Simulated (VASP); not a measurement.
# TaIn2S2 in VASP: convergence with PREC

Aim: find how far PREC must go before the results for TaIn2S2 settle, at PBE. This setting moves, with any that are tied to it; all else stays.

All numbers are computed with VASP 6.6.1; they aren't measurements. Logs are shortened: lines on timing, memory, paths and dates and some standing lists are left out, and cuts for length are marked.

## (1) The structure

The cell holds a slab with vacuum, 5 atoms: a = 3.316 Å, b = 3.316 Å, c = 23.830 Å, α = 90.00°, β = 90.00°, γ = 120.00°.

## (2) With PREC Low

Input file INCAR:

```
ALGO = Fast ; EDIFF = 1E-7
ENCUT = 520 ; GGA = PE
ISIF = 2 ; ISMEAR = 0
LASPH = True ; LCHARG = False
LREAL = False ; LWAVE = False
NELM = 100 ; PREC = Low
SIGMA = 0.02
```

Input file KPOINTS:

```
k-points
0
Gamma
  7 7 1
```

Input file POSCAR:

```
TaIn2S2
1.0
    3.3157507391      0.0000000000      0.0000000000
   -1.6578753696      2.8715243727      0.0000000000
    0.0000000000      0.0000000000     23.8304061700
In S Ta
2 2 1
Direct
    0.6666666700      0.3333333400      0.3147239685
    0.6666666700      0.3333333400      0.6852760315
    0.6666666700      0.3333333400      0.4348229529
    0.6666666700      0.3333333400      0.5651770471
    0.0000000000      0.0000000000      0.5000000000
```

Potentials or basis: VASP PAW PBE potentials, release 64 (In_d, S, Ta_pv).

Launch:

```sh
> cat potpaw_PBE.64/In_d/POTCAR potpaw_PBE.64/S/POTCAR potpaw_PBE.64/Ta_pv/POTCAR > POTCAR
> mpirun -np 1 vasp_std > vasp.out
```

It took 32 s on 1 thread of Intel Xeon 6975P-C (Granite Rapids), shared host; peak memory 0.17 GiB.

Results:

```yaml
Free_energy: -28.4984 eV
Largest_force: 0.410 eV/Å
Band_gap_on_the_k_mesh: none (metal or under the smearing width)
```

## (3) With PREC Medium

Edit INCAR of step 2 so:

```diff
@@ -5,3 +5,3 @@
 LREAL = False ; LWAVE = False
-NELM = 100 ; PREC = Low
+NELM = 100 ; PREC = Medium
 SIGMA = 0.02
```

KPOINTS is that of step 2.

POSCAR is that of step 2.

Potentials or basis: VASP PAW PBE potentials, release 64 (In_d, S, Ta_pv).

Launch:

```sh
> cat potpaw_PBE.64/In_d/POTCAR potpaw_PBE.64/S/POTCAR potpaw_PBE.64/Ta_pv/POTCAR > POTCAR
> mpirun -np 1 vasp_std > vasp.out
```

Run time: 32 s. Hardware: 1 thread of Intel Xeon 6975P-C (Granite Rapids), shared host; peak memory 0.18 GiB.

Results:

```yaml
Free_energy: -28.4956 eV
Largest_force: 0.412 eV/Å
Band_gap_on_the_k_mesh: none (metal or under the smearing width)
```

## (4) With PREC Single

Edit INCAR of step 3 so:

```diff
@@ -5,3 +5,3 @@
 LREAL = False ; LWAVE = False
-NELM = 100 ; PREC = Medium
+NELM = 100 ; PREC = Single
 SIGMA = 0.02
```

KPOINTS is that of step 3.

POSCAR is that of step 3.

Launch:

```sh
> cat potpaw_PBE.64/In_d/POTCAR potpaw_PBE.64/S/POTCAR potpaw_PBE.64/Ta_pv/POTCAR > POTCAR
> mpirun -np 1 vasp_std > vasp.out
```

It took 69 s on 1 thread of Intel Xeon 6975P-C (Granite Rapids), shared host; peak memory 0.21 GiB.

What came out:

| Item | Value |
| --- | --- |
| Free energy | -28.4960 eV |
| Largest force | 0.408 eV/Å |
| Band gap on the k mesh | none (metal or under the smearing width) |

## (5) With PREC Normal

Edit INCAR of step 4 so:

```diff
@@ -5,3 +5,3 @@
 LREAL = False ; LWAVE = False
-NELM = 100 ; PREC = Single
+NELM = 100 ; PREC = Normal
 SIGMA = 0.02
```

KPOINTS is that of step 4.

POSCAR is that of step 4.

Launch:

```sh
> cat potpaw_PBE.64/In_d/POTCAR potpaw_PBE.64/S/POTCAR potpaw_PBE.64/Ta_pv/POTCAR > POTCAR
> mpirun -np 1 vasp_std > vasp.out
```

Run time: 33 s. Hardware: 1 thread of Intel Xeon 6975P-C (Granite Rapids), shared host; peak memory 0.23 GiB.

Results:

| Item | Value |
| --- | --- |
| Free energy | -28.4958 eV |
| Largest force | 0.410 eV/Å |
| Band gap on the k mesh | none (metal or under the smearing width) |

## (6) With PREC High

Edit INCAR of step 5 so:

```diff
@@ -5,3 +5,3 @@
 LREAL = False ; LWAVE = False
-NELM = 100 ; PREC = Normal
+NELM = 100 ; PREC = High
 SIGMA = 0.02
```

KPOINTS is that of step 5.

POSCAR is that of step 5.

Potentials or basis: VASP PAW PBE potentials, release 64 (In_d, S, Ta_pv).

Launch:

```sh
> cat potpaw_PBE.64/In_d/POTCAR potpaw_PBE.64/S/POTCAR potpaw_PBE.64/Ta_pv/POTCAR > POTCAR
> mpirun -np 1 vasp_std > vasp.out
```

It took 69 s on 1 thread of Intel Xeon 6975P-C (Granite Rapids), shared host; peak memory 0.21 GiB.

Results:

* Free energy: -28.4963 eV
* Largest force: 0.410 eV/Å
* Band gap on the k mesh: none (metal or under the smearing width)

## (7) With PREC Accurate

Edit INCAR of step 6 so:

```diff
@@ -5,3 +5,3 @@
 LREAL = False ; LWAVE = False
-NELM = 100 ; PREC = High
+NELM = 100 ; PREC = Accurate
 SIGMA = 0.02
```

KPOINTS is that of step 6.

POSCAR is that of step 6.

Potentials or basis: VASP PAW PBE potentials, release 64 (In_d, S, Ta_pv).

Launch:

```sh
> cat potpaw_PBE.64/In_d/POTCAR potpaw_PBE.64/S/POTCAR potpaw_PBE.64/Ta_pv/POTCAR > POTCAR
> mpirun -np 1 vasp_std > vasp.out
```

OUTCAR:

```text
EDIFF = 1E-7
   ENCUT = 520
   GGA = PE
   ISIF = 2
   ISMEAR = 0
   LASPH = True
   LREAL = False
   NELM = 100
   PREC = Accurate

 ion  position               nearest neighbor table
   1  0.667  0.333  0.315-   3 2.86
   2  0.667  0.333  0.685-   4 2.86
   3  0.667  0.333  0.435-   5 2.47   5 2.47   5 2.47   1 2.86
   4  0.667  0.333  0.565-   5 2.47   5 2.47   5 2.47   2 2.86
   5  0.000  0.000  0.500-   3 2.47   4 2.47   3 2.47   4 2.47   3 2.47   4 2.47

  LATTYP: Found a hexagonal cell.
 ALAT       =     3.3157507391
 C/A-ratio  =     7.1870318504

  Lattice vectors:

 A1 = (   3.3157507391,   0.0000000000,   0.0000000000)
 A2 = (  -1.6578753696,   2.8715243727,   0.0000000000)
 A3 = (   0.0000000000,   0.0000000000,  23.8304061700)

Analysis of symmetry for initial positions (statically):
=====================================================================
 Subroutine PRICEL returns:
 Original cell was already a primitive cell.

 Routine SETGRP: Setting up the symmetry group for a
 hexagonal supercell.

 Subroutine GETGRP returns: Found 12 space group operations
 (whereof 12 operations were pure point group operations)
 out of a pool of 24 trial point group operations.

The static configuration has the point symmetry D_3h.

Analysis of symmetry for dynamics (positions and initial velocities):
[... 134 lines left out ...]
  energy-cutoff  :      520.00
  volume of cell :      226.90
 maximum number of plane-waves:      6132
 NGX is ok and might be reduce to    28
   NGX = 13   NGY = 13   NGZ = 89

 number of electron      48.9999994 magnetization

 Free energy of the ion-electron system (eV)
  ---------------------------------------------------
  ext. energy  EPLUGINS =         0.00000000
  ---------------------------------------------------
  free energy    TOTEN  =       -28.49583835 eV

  energy without entropy =      -28.49530737  energy(sigma->0) =      -28.49557286

 E-fermi :   1.5141     XC(G=0):  -5.6662

 val. band max:        1.2135596909   @ k =   0.2857   0.2857   0.0000
 cond. band min:       1.5336310587   @ k =   0.2857   0.2857   0.0000
 fundamental gap:      0.3200713678
 Fermi energy:         1.5140725682

 k-point     1 :       0.0000    0.0000    0.0000
  band No.  band energies     occupation
      1     -33.1796      2.00000
      2     -33.0367      2.00000
      3     -33.0367      2.00000
      4     -13.5927      2.00000
      5     -13.4436      2.00000
      6     -13.3088      2.00000
[... 245 lines left out ...]
     28       2.5130      0.00000
     29       3.8249      0.00000

------------------------ aborting loop because EDIFF is reached ----------------------------------------

  FORCE on cell =-STRESS in cart. coord.  units (eV):
  Direction    XX          YY          ZZ          XY          YZ          ZX
  --------------------------------------------------------------------------------------
  -------------------------------------------------------------------------------------
  Total        0.6871719      0.6871719     -0.8085882     -0.0000000     -0.0000000      0.0000000
  in kB        4.8523282      4.8523282     -5.7096854     -0.0000000     -0.0000000      0.0000000
  external PRESSURE =       1.3316570 kB  Pullay stress =       0.0000000 kB

 VOLUME and BASIS-vectors are now :
 -----------------------------------------------------------------------------
  energy-cutoff  :      520.00
  volume of cell :      226.90
      direct lattice vectors                 reciprocal lattice vectors
     3.315750739  0.000000000  0.000000000     0.301590825  0.174123544  0.000000000
    -1.657875370  2.871524373  0.000000000     0.000000000  0.348247088  0.000000000
     0.000000000  0.000000000 23.830406170     0.000000000  0.000000000  0.041963196

 POSITION                                       TOTAL-FORCE (eV/Angst)
 -----------------------------------------------------------------------------------
      1.65788      0.95717      7.50000        -0.000000      0.000000      0.230145
      1.65788      0.95717     16.33041        -0.000000      0.000000     -0.230145
      1.65788      0.95717     10.36201         0.000000     -0.000000     -0.410394
      1.65788      0.95717     13.46840         0.000000     -0.000000      0.410394
      0.00000      0.00000     11.91520        -0.000000      0.000000      0.000000
 -----------------------------------------------------------------------------------
    total drift:                                0.000001     -0.000035      0.000000

  FREE ENERGIE OF THE ION-ELECTRON SYSTEM (eV)
  ---------------------------------------------------
  free  energy   TOTEN  =       -28.4958383489 eV

  energy  without entropy=      -28.4953073684  energy(sigma->0) =      -28.49557286
```

OSZICAR:

```text
N       E                     dE             d eps       ncg     rms          rms(c)
DAV:   1     0.461375963104E+03    0.46138E+03   -0.22866E+04   504   0.160E+03
DAV:   2     0.279651229730E+02   -0.43341E+03   -0.42108E+03   512   0.411E+02
DAV:   3    -0.273238264709E+02   -0.55289E+02   -0.53494E+02   614   0.161E+02
[... 22 lines left out ...]
RMM:  26    -0.284958367179E+02   -0.86753E-06   -0.20534E-07   367   0.303E-03    0.322E-03
RMM:  27    -0.284958380227E+02   -0.13048E-05   -0.10455E-06   492   0.335E-03    0.129E-03
RMM:  28    -0.284958381249E+02   -0.10218E-06   -0.97708E-08   337   0.197E-03    0.348E-04
RMM:  29    -0.284958383083E+02   -0.18343E-06   -0.46593E-08   327   0.123E-03    0.436E-04
RMM:  30    -0.284958383489E+02   -0.40618E-07   -0.34078E-08   285   0.124E-03
   1 F= -.28495838E+02 E0= -.28495573E+02  d E =-.530981E-03
```

stdout:

```text
POSCAR found type information on POSCAR InS Ta
 POSCAR found :  3 types and       5 ions
 scaLAPACK will be used
 LDA part: xc-table for (Slater+PW92), standard interpolation
 POSCAR, INCAR and KPOINTS ok, starting setup
 FFT: planning ... GRIDC
 FFT: planning ... GRID_SOFT
 FFT: planning ... GRID
 WAVECAR not read
 entering main loop
```

It took 77 s on 1 thread of Intel Xeon 6975P-C (Granite Rapids), shared host; peak memory 0.39 GiB.

Results:

```
Free energy            : -28.4958 eV
Largest force          : 0.410 eV/Å
Band gap on the k mesh : none (metal or under the smearing width)
```

## (8) Result

| PREC | energy less the tightest run, at zero smearing (meV/atom) | largest force (eV/Å) | SCF cycles | CPU time (s) | peak memory (GiB) |
| --- | --- | --- | --- | --- | --- |
| Low | -0.52 | 0.410 | 29 | 31 | 0.17 |
| Medium | 0.05 | 0.412 | 29 | 32 | 0.18 |
| Single | -0.03 | 0.408 | 28 | 68 | 0.21 |
| Normal | 0.00 | 0.410 | 28 | 33 | 0.23 |
| High | -0.09 | 0.410 | 28 | 69 | 0.21 |
| Accurate | 0.00 | 0.410 | 30 | 77 | 0.39 |

Against the tightest run, the energy stays within 1 meV/atom from Low on; the largest force stays within 0.005 eV/Å from Low on. The tightest run that finished is the yardstick and may itself not be fully converged.
